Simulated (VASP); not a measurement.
A run of VASP 6.6.1 is set up as follows.

File INCAR:

```
PREC     = Accurate       # precision mode
ENCUT    = 600            # plane-wave cutoff, eV
EDIFF    = 1E-7           # SCF threshold, eV
ISMEAR   = -1             # smearing method
SIGMA    = 0.05           # smearing width, eV
LREAL    = False          # projectors in reciprocal space
LASPH    = True           # aspherical terms in the spheres
NELM     = 60             # most SCF steps
ALGO     = Normal         # electronic algorithm
ISIF     = 3              # what is computed and relaxed
LWAVE    = False          # write WAVECAR
LCHARG   = False          # write CHGCAR
METAGGA  = R2SCAN         # meta-GGA
LMIXTAU  = True         
IBRION   = 2              # ionic algorithm
NSW      = 60             # ionic steps
EDIFFG   = -0.01          # ionic threshold
```

KPOINTS

```
regular mesh
0
Gamma
  8 8 8
```

Contents of POSCAR:

```
TaRu
1.0
    3.0530000000      0.0000000000      0.0000000000
    0.0000000000      3.0530000000      0.0000000000
    0.0000000000      0.0000000000      3.3890000000
Ta Ru
1 1
Direct
    0.5000000000      0.5000000000      0.5000000000
    0.0000000000      0.0000000000      0.0000000000
```

Potentials or basis: VASP PAW PBE potentials, release 64 (Ta_pv, Ru_pv).

Command:

```console
$ cat potpaw_PBE.64/Ta_pv/POTCAR potpaw_PBE.64/Ru_pv/POTCAR > POTCAR
$ mpirun -np 1 vasp_std > vasp.out
```

Task: Estimate the relaxed cell.

Result: a = 3.045 Å, b = 3.045 Å, c = 3.403 Å, α = 90.00°, β = 90.00°, γ = 90.00°.

Task: What does it give for the space group after relaxing (to 0.05 Å)?

Result: P4/mmm (No. 123).

Task: Predict the relaxed volume.

Result: 15.78 Å³/atom.

Step by step:
```tsv
step	energy change (eV)	largest force (eV/Å)	pressure (GPa)	volume (Å³)
1	0.0000	0.0000	-0.29	31.59
2	-0.0004	0.0000	0.88	31.46
3	-0.0005	0.0000	0.49	31.50
4	-0.0003	0.0000	-0.63	31.64
5	-0.0006	0.0000	0.04	31.56
```

Caveat: the PAW data sets were made with another functional, which shifts forces and pressure a little. The run has no spin-orbit coupling, so splittings on Ta are missing.

Run time: the r2SCAN cell relaxation behind this (2 atoms in its input) needed 2.9 min (wall time) on one MPI rank of Intel Xeon 6975P-C (Granite Rapids). The host was shared, so the time is rough.
